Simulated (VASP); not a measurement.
# CoGe (P2_13) in VASP: single point with PBEsol

Aim: the single point of CoGe with PBEsol.

Program: VASP 6.6.1. These are calculated values, not measurements. Logs are shortened: lines on timing, memory, paths and dates and some standing lists are left out, and cuts for length are marked.

### Step 1. The cell of the first run

Symmetry: P2_13, No. 198, cubic system. Conventional cell: a = 4.568 Å, b = 4.568 Å, c = 4.568 Å, α = 90.00°, β = 90.00°, γ = 90.00°. Within 3.1 Å of Co (site symmetry 3) lie 7 Ge at 2.36 to 2.56 Å and 6 Co at 2.80 Å. Within 3.1 Å of Ge (site symmetry 3) lie 7 Co at 2.36 to 2.56 Å and 6 Ge at 2.83 Å.

### Step 2. Single point, PBEsol

INCAR reads:

```
PREC     = Accurate       # precision mode
ENCUT    = 520            # plane-wave cutoff, eV
EDIFF    = 1E-7           # SCF threshold, eV
ISMEAR   = 0              # smearing method
SIGMA    = 0.1            # smearing width, eV
LREAL    = False          # projectors in reciprocal space
LASPH    = True           # aspherical terms in the spheres
NELM     = 80             # most SCF steps
ALGO     = Normal         # electronic algorithm
ISIF     = 2              # what is computed and relaxed
LWAVE    = False          # write WAVECAR
LCHARG   = False          # write CHGCAR
GGA      = PS             # functional
NBANDS   = 56             # bands
```

KPOINTS reads:

```
Automatic mesh
0
Gamma
  8 8 8
```

POSCAR reads:

```
CoGe
1.0
    4.5676412941      0.0000000000      0.0000000000
    0.0000000000      4.5676412941      0.0000000000
    0.0000000000      0.0000000000      4.5676412941
Co Ge
4 4
Direct
    0.1383125409      0.1383125409      0.1383125409
    0.3616874591      0.8616874591      0.6383125409
    0.6383125409      0.3616874591      0.8616874591
    0.8616874591      0.6383125409      0.3616874591
    0.8400408335      0.8400408335      0.8400408335
    0.6599591665      0.1599591665      0.3400408335
    0.3400408335      0.6599591665      0.1599591665
    0.1599591665      0.3400408335      0.6599591665
```

Potentials or basis: VASP PAW PBE potentials, release 64 (Co, Ge_d).

Started as:

```bash
> cat potpaw_PBE.64/Co/POTCAR potpaw_PBE.64/Ge_d/POTCAR > POTCAR
> mpirun -np 1 vasp_std > vasp.out
```

OUTCAR:

```text
PREC = Accurate
   ENCUT = 520
   EDIFF = 1E-7
   ISMEAR = 0
   LREAL = False
   LASPH = True
   NELM = 80
   ISIF = 2
   GGA = PS

 ion  position               nearest neighbor table
   1  0.138  0.138  0.138-   5 2.36   6 2.37   7 2.37   8 2.37   7 2.56   8 2.56   6 2.56   3 2.80
                             3 2.80   4 2.80   2 2.80   4 2.80   2 2.80
   2  0.362  0.862  0.638-   6 2.36   5 2.37   7 2.37   8 2.37   7 2.56   8 2.56   5 2.56   4 2.80
                             4 2.80   3 2.80   3 2.80   1 2.80   1 2.80
   3  0.638  0.362  0.862-   7 2.36   6 2.37   5 2.37   8 2.37   8 2.56   6 2.56   5 2.56   1 2.80
                             1 2.80   2 2.80   2 2.80   4 2.80   4 2.80
   4  0.862  0.638  0.362-   8 2.36   6 2.37   7 2.37   5 2.37   6 2.56   5 2.56   7 2.56   2 2.80
                             2 2.80   1 2.80   1 2.80   3 2.80   3 2.80
   5  0.840  0.840  0.840-   1 2.36   2 2.37   3 2.37   4 2.37   3 2.56   4 2.56   2 2.56   6 2.83
                             7 2.83   8 2.83   6 2.83   8 2.83   7 2.83
   6  0.660  0.160  0.340-   2 2.36   1 2.37   3 2.37   4 2.37   3 2.56   4 2.56   1 2.56   8 2.83
                             5 2.83   5 2.83   7 2.83   7 2.83   8 2.83
   7  0.340  0.660  0.160-   3 2.36   2 2.37   1 2.37   4 2.37   4 2.56   2 2.56   1 2.56   8 2.83
                             5 2.83   8 2.83   6 2.83   6 2.83   5 2.83
   8  0.160  0.340  0.660-   4 2.36   2 2.37   3 2.37   1 2.37   2 2.56   1 2.56   3 2.56   7 2.83
                             5 2.83   7 2.83   5 2.83   6 2.83   6 2.83

  LATTYP: Found a simple cubic cell.
 ALAT       =     4.5676412941

  Lattice vectors:

 A1 = (   4.5676412941,   0.0000000000,   0.0000000000)
 A2 = (   0.0000000000,   4.5676412941,   0.0000000000)
 A3 = (   0.0000000000,   0.0000000000,   4.5676412941)

Analysis of symmetry for initial positions (statically):
=====================================================================
 Subroutine PRICEL returns:
 Original cell was already a primitive cell.

 Routine SETGRP: Setting up the symmetry group for a
 simple cubic supercell.

 Subroutine GETGRP returns: Found 12 space group operations
 (whereof  3 operations were pure point group operations)
 out of a pool of 48 trial point group operations.

The static configuration has the point symmetry C_3 .
 The point group associated with its full space group is T   .

Analysis of symmetry for dynamics (positions and initial velocities):
=====================================================================
 Subroutine PRICEL returns:
 Original cell was already a primitive cell.

 Routine SETGRP: Setting up the symmetry group for a
 simple cubic supercell.

 Subroutine GETGRP returns: Found 12 space group operations
 (whereof  3 operations were pure point group operations)
 out of a pool of 48 trial point group operations.

The dynamic configuration has the point symmetry C_3 .
 The point group associated with its full space group is T   .

 Subroutine INISYM returns: Found 12 space group operations
 (whereof  3 operations are pure point group operations),
 and found     1 'primitive' translations

----------------------------------------------------------------------------------------

                                     Primitive cell

  volume of cell :      95.2963

  direct lattice vectors                    reciprocal lattice vectors
     4.567641294  0.000000000  0.000000000     0.218931377  0.000000000  0.000000000
     0.000000000  4.567641294  0.000000000     0.000000000  0.218931377  0.000000000
     0.000000000  0.000000000  4.567641294     0.000000000  0.000000000  0.218931377

  length of vectors
     4.567641294  4.567641294  4.567641294     0.218931377  0.218931377  0.218931377

  position of ions in fractional coordinates (direct lattice)
     0.138312541  0.138312541  0.138312541
     0.361687459  0.861687459  0.638312541
     0.638312541  0.361687459  0.861687459
     0.861687459  0.638312541  0.361687459
     0.840040833  0.840040833  0.840040833
     0.659959167  0.159959167  0.340040833
     0.340040833  0.659959167  0.159959167
     0.159959167  0.340040833  0.659959167

  ion indices of the primitive-cell ions
   primitive index   ion index
                 1           1
                 2           2
                 3           3
                 4           4
                 5           5
                 6           6
                 7           7
                 8           8

----------------------------------------------------------------------------------------

 KPOINTS: Automatic mesh

Automatic generation of k-mesh.
 Grid dimensions read from file:
 generate k-points for:    8    8    8

 Generating k-lattice:

  Cartesian coordinates                     Fractional coordinates (reciprocal lattice)
     0.027366422  0.000000000  0.000000000     0.125000000  0.000000000  0.000000000
     0.000000000  0.027366422  0.000000000     0.000000000  0.125000000  0.000000000
     0.000000000  0.000000000  0.027366422     0.000000000  0.000000000  0.125000000

  Length of vectors
     0.027366422  0.027366422  0.027366422

  Shift w.r.t. Gamma in fractional coordinates (k-lattice)
     0.000000000  0.000000000  0.000000000

 Subroutine IBZKPT returns following result:
 ===========================================

 Found     45 irreducible k-points:

 Following reciprocal coordinates:
            Coordinates               Weight
  0.000000  0.000000  0.000000      1.000000
  0.125000  0.000000  0.000000      6.000000
  0.250000  0.000000  0.000000      6.000000
  0.375000  0.000000  0.000000      6.000000
  0.500000  0.000000  0.000000      3.000000
  0.125000  0.125000  0.000000     12.000000
[... 16 lines left out ...]
  0.250000  0.125000  0.125000     24.000000
  0.375000  0.125000  0.125000     24.000000
 [... further k-points ...]
   k-points           NKPTS =     45   k-points in BZ     NKDIM =     45   number of bands    NBANDS=     56
   number of dos      NEDOS =    301   number of ions     NIONS =      8
   total plane-waves  NPLWV =  46656
   dimension x,y,z NGX =    36 NGY =   36 NGZ =   36
   dimension x,y,z NGXF=    72 NGYF=   72 NGZF=   72
   ions per type =               4   4
   NGX,Y,Z   is equivalent  to a cutoff of  13.10, 13.10, 13.10 a.u.
   NGXF,Y,Z  is equivalent  to a cutoff of  26.21, 26.21, 26.21 a.u.
 SYSTEM =  unknown system
   PREC   = accura    normal or accurate (medium, high low for compatibility)
   ISTART =      0    job   : 0-new  1-cont  2-samecut
   ICHARG =      2    charge: 1-file 2-atom 10-const
   ISPIN  =      1    spin polarized calculation?
   LNONCOLLINEAR =      F non collinear calculations
   LSORBIT =      F    spin-orbit coupling
   LASPH  =      T    aspherical Exc in radial PAW
   ENCUT  =  520.0 eV  38.22 Ry    6.18 a.u.   8.49  8.49  8.49*2*pi/ulx,y,z
   NELM   =     80;   NELMIN=  2; NELMDL= -5     # of ELM steps
   EDIFF  = 0.1E-06   stopping-criterion for ELM
   LREAL  =      F    real-space projection
   EDIFFG = 0.1E-05   stopping-criterion for IOM
   NSW    =      0    number of steps for IOM
   IBRION =     -1    ionic relax: 0-MD 1-quasi-New 2-CG
   NFREE  =      0    steps in history (QN), initial steepest desc. (CG)
   ISIF   =      2    stress and relaxation
   ISYM   =      2    0-nonsym 1-usesym 2-fastsym
   POTIM  = 0.5000    time-step for ionic-motion
   TEBEG  =    0.0;   TEEND  =   0.0 temperature during run
   PSTRESS=    0.0 pullay stress
   NELECT =      92.0000    total number of electrons
   NUPDOWN=      -1.0000    fix difference up-down
   EMIN   =  10.00;   EMAX   =-10.00  energy-range for DOS
   EFERMI =   0.00;   METHOD = LEGACY
   ISMEAR =     0;   SIGMA  =   0.10  broadening in eV -4-tet -1-fermi 0-gaus
   EFERMI_NEDOS =   21; number of points for ismear=-14 and -15
   IALGO  =     38    algorithm
   IMIX   =      4    mixing-type and parameters
     AMIX     =   0.40;   BMIX     =  1.00
     AMIX_MAG =   1.60;   BMIX_MAG =  1.00
  volume/ion in A,a.u.               =      11.91        80.39
  Fermi-wavevector in a.u.,A,eV,Ry     =   1.618001  3.057579 35.619062  2.617927
  Thomas-Fermi vector in A             =   2.712335
   LORBIT       =      0    0 simple, 1 ext, 2 COOP (PROOUT), +10 PAW based schemes
   GGA     = PS    functional components
   LHFCALC =     F    Hartree Fock is set to
   AEXX    =    0.0000 exact exchange contribution
   IVDW    =     0    specifies the selected vdW correction
   LEPSILON=     F    determine dielectric tensor
   LRPA    =     F    only Hartree local field effects (RPA)
 non-spin polarized calculation
 Gauss-broadening in eV      SIGMA  =   0.10
  energy-cutoff  :      520.00
  volume of cell :       95.30
 maximum number of plane-waves:      2612
 NGX is ok and might be reduce to    36
   NGX = 17   NGY = 17   NGZ = 17

 number of electron      92.0000106 magnetization

 Free energy of the ion-electron system (eV)
  ---------------------------------------------------
  ext. energy  EPLUGINS =         0.00000000
  ---------------------------------------------------
  free energy    TOTEN  =       -53.13354744 eV

  energy without entropy =      -53.12363903  energy(sigma->0) =      -53.12859323

 E-fermi :  10.6138     XC(G=0): -13.4858

 val. band max:       10.6076179151   @ k =   0.5000   0.5000   0.0000
 cond. band min:      10.6870686027   @ k =   0.5000   0.3750   0.3750
 fundamental gap:      0.0794506876
 Fermi energy:        10.6138374308

 k-point     1 :       0.0000    0.0000    0.0000
  band No.  band energies     occupation
      1     -14.1458      2.00000
      2     -14.1458      2.00000
      3     -14.1458      2.00000
      4     -14.1019      2.00000
      5     -14.1019      2.00000
      6     -14.1019      2.00000
[... 48 lines left out ...]
     55      14.1552      0.00000
     56      15.4674      0.00000

 k-point     2 :       0.1250    0.0000    0.0000
  band No.  band energies     occupation
      1     -14.1474      2.00000
      2     -14.1449      2.00000
      3     -14.1447      2.00000
      4     -14.1036      2.00000
      5     -14.1005      2.00000
      6     -14.0979      2.00000
[... 1291 lines left out ...]
  band No.  band energies     occupation
      1     -14.1471      2.00000
      2     -14.1427      2.00000
      3     -14.1350      2.00000
      4     -14.1177      2.00000
      5     -14.0980      2.00000
      6     -14.0908      2.00000
[... 48 lines left out ...]
     55      15.6277      0.00000
     56      16.0271      0.00000

 [... further k-points ...]

------------------------ aborting loop because EDIFF is reached ----------------------------------------

  FORCE on cell =-STRESS in cart. coord.  units (eV):
  Direction    XX          YY          ZZ          XY          YZ          ZX
  --------------------------------------------------------------------------------------
  -------------------------------------------------------------------------------------
  Total        0.1061710      0.1061710      0.1061710      0.0000000      0.0000000      0.0000000
  in kB        1.7850092      1.7850092      1.7850092      0.0000000      0.0000000      0.0000000
  external PRESSURE =       1.7850092 kB  Pullay stress =       0.0000000 kB

 VOLUME and BASIS-vectors are now :
 -----------------------------------------------------------------------------
  energy-cutoff  :      520.00
  volume of cell :       95.30
      direct lattice vectors                 reciprocal lattice vectors
     4.567641294  0.000000000  0.000000000     0.218931377  0.000000000  0.000000000
     0.000000000  4.567641294  0.000000000     0.000000000  0.218931377  0.000000000
     0.000000000  0.000000000  4.567641294     0.000000000  0.000000000  0.218931377

 POSITION                                       TOTAL-FORCE (eV/Angst)
 -----------------------------------------------------------------------------------
      0.63176      0.63176      0.63176         0.004488      0.004488      0.004488
      1.65206      3.93588      2.91558        -0.004488     -0.004488      0.004488
      2.91558      1.65206      3.93588         0.004488     -0.004488     -0.004488
      3.93588      2.91558      1.65206        -0.004488      0.004488     -0.004488
      3.83701      3.83701      3.83701         0.000792      0.000792      0.000792
      3.01446      0.73064      1.55318        -0.000792     -0.000792      0.000792
      1.55318      3.01446      0.73064         0.000792     -0.000792     -0.000792
      0.73064      1.55318      3.01446        -0.000792      0.000792     -0.000792
 -----------------------------------------------------------------------------------
    total drift:                               -0.000000     -0.000000     -0.000000

  FREE ENERGIE OF THE ION-ELECTRON SYSTEM (eV)
  ---------------------------------------------------
  free  energy   TOTEN  =       -53.1335474400 eV

  energy  without entropy=      -53.1236390274  energy(sigma->0) =      -53.12859323
```

It took 2.8 min on 1 thread of Intel Xeon Platinum 8375C at 2.90GHz (Ice Lake), shared host; peak memory 0.32 GiB.

What came out:

```yaml
Free_energy: -53.1335 eV
Pressure: 0.2 GPa
Largest_force: 0.008 eV/Å
Band_gap_on_the_k_mesh: zero (band 46 reaches 10.61 eV, above the bottom of band 47 at 10.38 eV)
```

Forces in eV/Å, atoms in the order of the input:
```
Co   0.004  0.004  0.004
Co  -0.004 -0.004  0.004
Co   0.004 -0.004 -0.004
Co  -0.004  0.004 -0.004
Ge   0.001  0.001  0.001
Ge  -0.001 -0.001  0.001
Ge   0.001 -0.001 -0.001
Ge  -0.001  0.001 -0.001
```

Levels at points of the mesh, in eV from the Fermi level:
| k point | band 43 | band 44 | band 45 | band 46 | band 47 | band 48 | band 49 | band 50 |
| --- | --- | --- | --- | --- | --- | --- | --- | --- |
| (0.00, 0.00, 0.00) | -0.69 | -0.69 | -0.06 | -0.06 | -0.06 | 1.89 | 1.89 | 1.89 |
| (0.50, 0.00, 0.00) | -0.58 | -0.58 | -0.42 | -0.42 | 0.97 | 0.97 | 1.03 | 1.03 |
| (0.50, 0.50, 0.00) | -0.88 | -0.88 | -0.01 | -0.01 | 0.38 | 0.38 | 1.53 | 1.53 |
| (0.50, 0.50, 0.50) | -1.02 | -1.02 | -0.23 | -0.23 | -0.23 | -0.23 | 4.66 | 4.66 |

Caveat: the PAW data sets were made with another functional, which shifts forces and pressure a little. Spin polarisation is off, so any magnetic state and its effect on volume and gap are missing.
